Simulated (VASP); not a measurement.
# SiC in VASP: relaxation of the atoms with LDA

Aim: the relaxation of the atoms of SiC with LDA.

Everything below comes from runs of VASP 6.6.1. Logs are shortened: lines on timing, memory, paths and dates and some standing lists are left out, and cuts for length are marked.

## 1. The cell of the first run

The cell holds a slab with vacuum, 8 atoms: a = 3.056 Å, b = 5.016 Å, c = 17.529 Å, α = 90.00°, β = 90.00°, γ = 90.00°.

## 2. Relaxation of the atoms, LDA

The input, INCAR:

```
SYSTEM = SiC
PREC = Accurate
ENCUT = 520
EDIFF = 1E-6
ISMEAR = 0
SIGMA = 0.05
LREAL = .FALSE.
LASPH = .TRUE.
NELM = 80
ALGO = Normal
ISIF = 2
LWAVE = .FALSE.
LCHARG = .FALSE.
LDIPOL = .TRUE.
IDIPOL = 3
DIPOL = 0.5 0.5 0.500
IBRION = 2
NSW = 70
EDIFFG = -0.03
```

The input, KPOINTS:

```
regular mesh
0
G
  9 6 1
  0 0 0
```

The input, POSCAR:

```
SiC
1.0
    3.0563072972      0.0000000000      0.0000000000
    0.0000000000      5.0163291782      0.0000000000
    0.0000000000      0.0000000000     17.5291196816
Si C
4 4
Selective dynamics
Direct
    0.0000000000      0.9953970936      0.3993355130  F F F
    0.5000000000      0.4953970936      0.4496677565  F F F
    0.5000000000      0.9953970936      0.5503322435  T T T
    0.0000000000      0.4953970936      0.6006644870  T T T
    0.0000000000      0.6196029064      0.3993355130  F F F
    0.5000000000      0.1196029064      0.4496677565  F F F
    0.5000000000      0.6196029064      0.5503322435  T T T
    0.0000000000      0.1196029064      0.6006644870  T T T
```

Potentials or basis: VASP PAW LDA potentials, release 64 (Si, C).

Run with:

```
cat potpaw_LDA.64/Si/POTCAR potpaw_LDA.64/C/POTCAR > POTCAR
mpirun -np 1 vasp_std > vasp.out
```

OUTCAR:

```text
SYSTEM = SiC
   PREC = Accurate
   ENCUT = 520
   EDIFF = 1E-6
   ISMEAR = 0
   LREAL = .FALSE.
   LASPH = .TRUE.
   NELM = 80
   ISIF = 2
   IBRION = 2
   NSW = 70
   EDIFFG = -0.03

 ion  position               nearest neighbor table
   1  0.000  0.995  0.399-   6 1.87   6 1.87   5 1.89   3 3.06   3 3.06   2 3.07   2 3.07   2 3.07
                             2 3.07
   2  0.500  0.495  0.450-   7 1.87   5 1.87   5 1.87   6 1.89   4 3.06   4 3.06   3 3.07   3 3.07
                             1 3.07   1 3.07   1 3.07   1 3.07
   3  0.500  0.995  0.550-   6 1.87   8 1.87   8 1.87   7 1.89   1 3.06   1 3.06   2 3.07   2 3.07
                             4 3.07   4 3.07   4 3.07   4 3.07
   4  0.000  0.495  0.601-   7 1.87   7 1.87   8 1.89   2 3.06   2 3.06   3 3.07   3 3.07   3 3.07
                             3 3.07
   5  0.000  0.620  0.399-   2 1.87   2 1.87   1 1.89
   6  0.500  0.120  0.450-   3 1.87   1 1.87   1 1.87   2 1.89
   7  0.500  0.620  0.550-   2 1.87   4 1.87   4 1.87   3 1.89
   8  0.000  0.120  0.601-   3 1.87   3 1.87   4 1.89

  LATTYP: Found a simple orthorhombic cell.
 ALAT       =     3.0563072972
 B/A-ratio  =     1.6413039300
 C/A-ratio  =     5.7353917578

  Lattice vectors:

 A1 = (   3.0563072972,   0.0000000000,   0.0000000000)
 A2 = (   0.0000000000,   5.0163291782,   0.0000000000)
 A3 = (   0.0000000000,   0.0000000000,  17.5291196816)

Analysis of symmetry for initial positions (statically):
=====================================================================
 Subroutine PRICEL returns:
 Original cell was already a primitive cell.

 Routine SETGRP: Setting up the symmetry group for a
 simple orthorhombic supercell.

 Subroutine GETGRP returns: Found  4 space group operations
 (whereof  2 operations were pure point group operations)
 out of a pool of  8 trial point group operations.

The static configuration has the point symmetry C_1h.
 The point group associated with its full space group is C_2v.

Analysis of symmetry for dynamics (positions and initial velocities):
=====================================================================
 Subroutine PRICEL returns:
 Original cell was already a primitive cell.

 Routine SETGRP: Setting up the symmetry group for a
 simple orthorhombic supercell.

 Subroutine GETGRP returns: Found  4 space group operations
 (whereof  2 operations were pure point group operations)
 out of a pool of  8 trial point group operations.

The dynamic configuration has the point symmetry C_1h.
 The point group associated with its full space group is C_2v.

Analysis of constrained symmetry for selective dynamics:
=====================================================================
 Subroutine PRICEL returns:
 Original cell was already a primitive cell.

 Routine SETGRP: Setting up the symmetry group for a
 simple orthorhombic supercell.

 Subroutine GETGRP returns: Found  2 space group operations
 (whereof  2 operations were pure point group operations)
 out of a pool of  8 trial point group operations.

The constrained configuration has the point symmetry C_1h.

 Subroutine INISYM returns: Found  2 space group operations
 (whereof  2 operations are pure point group operations),
 and found     1 'primitive' translations

----------------------------------------------------------------------------------------

                                     Primitive cell

  volume of cell :     268.7467

  direct lattice vectors                    reciprocal lattice vectors
     3.056307297  0.000000000  0.000000000     0.327192230  0.000000000  0.000000000
     0.000000000  5.016329178  0.000000000     0.000000000  0.199348959  0.000000000
     0.000000000  0.000000000 17.529119682     0.000000000  0.000000000  0.057047930

  length of vectors
     3.056307297  5.016329178 17.529119682     0.327192230  0.199348959  0.057047930

  position of ions in fractional coordinates (direct lattice)
     0.000000000  0.995397094  0.399335513
[... 46 lines left out ...]
            Coordinates               Weight
  0.000000  0.000000  0.000000      1.000000
  0.111111  0.000000  0.000000      2.000000
  0.222222  0.000000  0.000000      2.000000
  0.333333  0.000000  0.000000      2.000000
  0.444444  0.000000  0.000000      2.000000
  0.000000  0.166667  0.000000      2.000000
[... 12 lines left out ...]
  0.333333  0.500000  0.000000      2.000000
  0.444444  0.500000  0.000000      2.000000
   k-points           NKPTS =     20   k-points in BZ     NKDIM =     20   number of bands    NBANDS=     21
   number of dos      NEDOS =    301   number of ions     NIONS =      8
   total plane-waves  NPLWV = 134400
   dimension x,y,z NGX =    24 NGY =   40 NGZ =  140
   dimension x,y,z NGXF=    48 NGYF=   80 NGZF=  280
   ions per type =               4   4
   NGX,Y,Z   is equivalent  to a cutoff of  13.05, 13.26, 13.28 a.u.
   NGXF,Y,Z  is equivalent  to a cutoff of  26.11, 26.51, 26.56 a.u.
 SYSTEM =  SiC
   PREC   = accura    normal or accurate (medium, high low for compatibility)
   ISTART =      0    job   : 0-new  1-cont  2-samecut
   ICHARG =      2    charge: 1-file 2-atom 10-const
   ISPIN  =      1    spin polarized calculation?
   LNONCOLLINEAR =      F non collinear calculations
   LSORBIT =      F    spin-orbit coupling
   LASPH  =      T    aspherical Exc in radial PAW
   ENCUT  =  520.0 eV  38.22 Ry    6.18 a.u.   5.68  9.33 32.59*2*pi/ulx,y,z
   NELM   =     80;   NELMIN=  2; NELMDL= -5     # of ELM steps
   EDIFF  = 0.1E-05   stopping-criterion for ELM
   LREAL  =      F    real-space projection
   EDIFFG = -.3E-01   stopping-criterion for IOM
   NSW    =     70    number of steps for IOM
   IBRION =      2    ionic relax: 0-MD 1-quasi-New 2-CG
   NFREE  =      1    steps in history (QN), initial steepest desc. (CG)
   ISIF   =      2    stress and relaxation
   ISYM   =      2    0-nonsym 1-usesym 2-fastsym
   POTIM  = 0.5000    time-step for ionic-motion
   TEBEG  =    0.0;   TEEND  =   0.0 temperature during run
   PSTRESS=    0.0 pullay stress
   NELECT =      32.0000    total number of electrons
   NUPDOWN=      -1.0000    fix difference up-down
   EMIN   =  10.00;   EMAX   =-10.00  energy-range for DOS
   EFERMI =   0.00;   METHOD = LEGACY
   ISMEAR =     0;   SIGMA  =   0.05  broadening in eV -4-tet -1-fermi 0-gaus
   EFERMI_NEDOS =   21; number of points for ismear=-14 and -15
   IALGO  =     38    algorithm
   IMIX   =      4    mixing-type and parameters
     AMIX     =   0.40;   BMIX     =  1.00
     AMIX_MAG =   1.60;   BMIX_MAG =  1.00
  volume/ion in A,a.u.               =      33.59       226.70
  Fermi-wavevector in a.u.,A,eV,Ry     =   0.805398  1.521981  8.825632  0.648666
  Thomas-Fermi vector in A             =   1.913635
   LORBIT       =      0    0 simple, 1 ext, 2 COOP (PROOUT), +10 PAW based schemes
   GGA     = CA    functional components
   LHFCALC =     F    Hartree Fock is set to
   AEXX    =    0.0000 exact exchange contribution
   IVDW    =     0    specifies the selected vdW correction
   LEPSILON=     F    determine dielectric tensor
   LRPA    =     F    only Hartree local field effects (RPA)
 conjugate gradient relaxation of ions
 non-spin polarized calculation
 Gauss-broadening in eV      SIGMA  =   0.05
  energy-cutoff  :      520.00
  volume of cell :      268.75
 maximum number of plane-waves:      7264
 NGX is ok and might be reduce to    24
   NGX = 11   NGY = 19   NGZ = 65

 dipolmoment           0.000000      0.000000      0.000006 electrons x Angstroem

--------------------------------------- Ionic step        1  -------------------------------------------

 number of electron      31.9999999 magnetization

 Free energy of the ion-electron system (eV)
  ---------------------------------------------------
  ext. energy  EPLUGINS =         0.00000000
  ---------------------------------------------------
  free energy    TOTEN  =       -60.15130279 eV

  energy without entropy =      -60.15066724  energy(sigma->0) =      -60.15098501

------------------------ aborting loop because EDIFF is reached ----------------------------------------

  FORCE on cell =-STRESS in cart. coord.  units (eV):
  Direction    XX          YY          ZZ          XY          YZ          ZX
  --------------------------------------------------------------------------------------
  -------------------------------------------------------------------------------------
  Total        0.6681760     -8.0388864     -4.8119267      0.0000000     -0.0000009      0.0000000
  in kB        3.9834401    -47.9251325    -28.6870860      0.0000000     -0.0000052      0.0000000
  external PRESSURE =     -24.2095928 kB  Pullay stress =       0.0000000 kB
[... 107 lines left out ...]
  FREE ENERGIE OF THE ION-ELECTRON SYSTEM (eV)
  ---------------------------------------------------
  free  energy   TOTEN  =       -60.7317485324 eV

  energy  without entropy=      -60.7317485323  energy(sigma->0) =      -60.73174853

 vacuum level on the upper side and lower side of the slab       (xc-potential included)        -0.171         0.077

[... ionic steps 4 to 19 ...]

--------------------------------------- Ionic step       20  -------------------------------------------

 number of electron      32.0000000 magnetization

------------------------ aborting loop because EDIFF is reached ----------------------------------------
[... 79 lines left out ...]
--------------------------------------- Ionic step       22  -------------------------------------------

 number of electron      32.0000000 magnetization

 dipolmoment           0.000000      0.000000     -0.015226 electrons x Angstroem

 Free energy of the ion-electron system (eV)
  ---------------------------------------------------
  ext. energy  EPLUGINS =         0.00000000
  ---------------------------------------------------
  free energy    TOTEN  =       -60.85792453 eV

  energy without entropy =      -60.85792453  energy(sigma->0) =      -60.85792453

 E-fermi :  -0.7847     XC(G=0):  -4.5247

 val. band max:       -1.0090090629   @ k =   0.1111   0.0000   0.0000
 cond. band min:      -0.4725977879   @ k =   0.3333   0.5000   0.0000
 fundamental gap:      0.5364112750
 Fermi energy:        -0.7846989278

 k-point     1 :       0.0000    0.0000    0.0000
  band No.  band energies     occupation
      1     -16.4815      2.00000
      2     -14.3970      2.00000
      3     -12.7720      2.00000
      4     -11.0999      2.00000
      5      -9.7858      2.00000
      6      -8.8020      2.00000
[... 469 lines left out ...]
     20       2.9933      0.00000
     21       3.3291      0.00000

------------------------ aborting loop because EDIFF is reached ----------------------------------------

 vacuum level on the upper side and lower side of the slab       (xc-potential included)        -0.227        -0.041

  FORCE on cell =-STRESS in cart. coord.  units (eV):
  Direction    XX          YY          ZZ          XY          YZ          ZX
  --------------------------------------------------------------------------------------
  -------------------------------------------------------------------------------------
  Total        2.8866380     -1.2258820     -3.2311805      0.0000000      0.7045332      0.0000000
  in kB       17.2091630     -7.3082954    -19.2632096      0.0000000      4.2001894      0.0000000
  external PRESSURE =      -3.1207807 kB  Pullay stress =       0.0000000 kB
[... 23 lines left out ...]
  FREE ENERGIE OF THE ION-ELECTRON SYSTEM (eV)
  ---------------------------------------------------
  free  energy   TOTEN  =       -60.8579245288 eV

  energy  without entropy=      -60.8579245288  energy(sigma->0) =      -60.85792453

 reached required accuracy - stopping structural energy minimisation

 vacuum level on the upper side and lower side of the slab         4.026         4.210
```

It took 16 min on 1 thread of Intel Xeon Platinum 8488C (Sapphire Rapids), shared host; peak memory 0.33 GiB.

Results:

```yaml
Free_energy: -60.8579 eV
Energy_gained_by_relaxing: 88.3 meV/atom
Ionic_steps: 22
Band_gap_on_the_k_mesh: 0.54 eV, indirect (least direct gap 0.72 eV)
```

Step by step:
```tsv
step	energy change (eV)	largest force on free atoms (eV/Å)	pressure (GPa)
1	0.0000	3.0590	-2.42
2	-0.5804	1.6968	-1.18
3	-0.5804	1.7266	-1.16
4	-0.6517	1.3131	-0.81
5	-0.6632	0.8459	-0.93
6	-0.6860	0.4217	-0.62
7	-0.6868	0.3475	-0.67
8	-0.6962	0.3014	-0.57
9	-0.6973	0.3274	-0.52
10	-0.7032	0.1856	-0.44
11	-0.7034	0.2120	-0.43
12	-0.7046	0.2357	-0.38
13	-0.7048	0.1405	-0.39
14	-0.7055	0.1273	-0.33
15	-0.7055	0.0962	-0.34
16	-0.7061	0.0577	-0.32
17	-0.7062	0.0619	-0.31
18	-0.7065	0.0618	-0.30
19	-0.7065	0.0571	-0.30
20	-0.7065	0.0546	-0.31
21	-0.7065	0.0454	-0.31
22	-0.7066	0.0278	-0.31
```

Final structure:
```
Si C
1.0
     3.05631    0.00000    0.00000
     0.00000    5.01633    0.00000
     0.00000    0.00000   17.52912
Si C
4 4
Cartesian
  0.0000 4.9932 7.0000
  1.5282 2.4851 7.8823
  1.5282 4.9877 9.7242
  0.0000 2.3430 10.2776
  0.0000 3.1081 7.0000
  1.5282 0.6000 7.8823
  1.5282 3.1384 9.7302
  0.0000 0.6253 10.4241
```
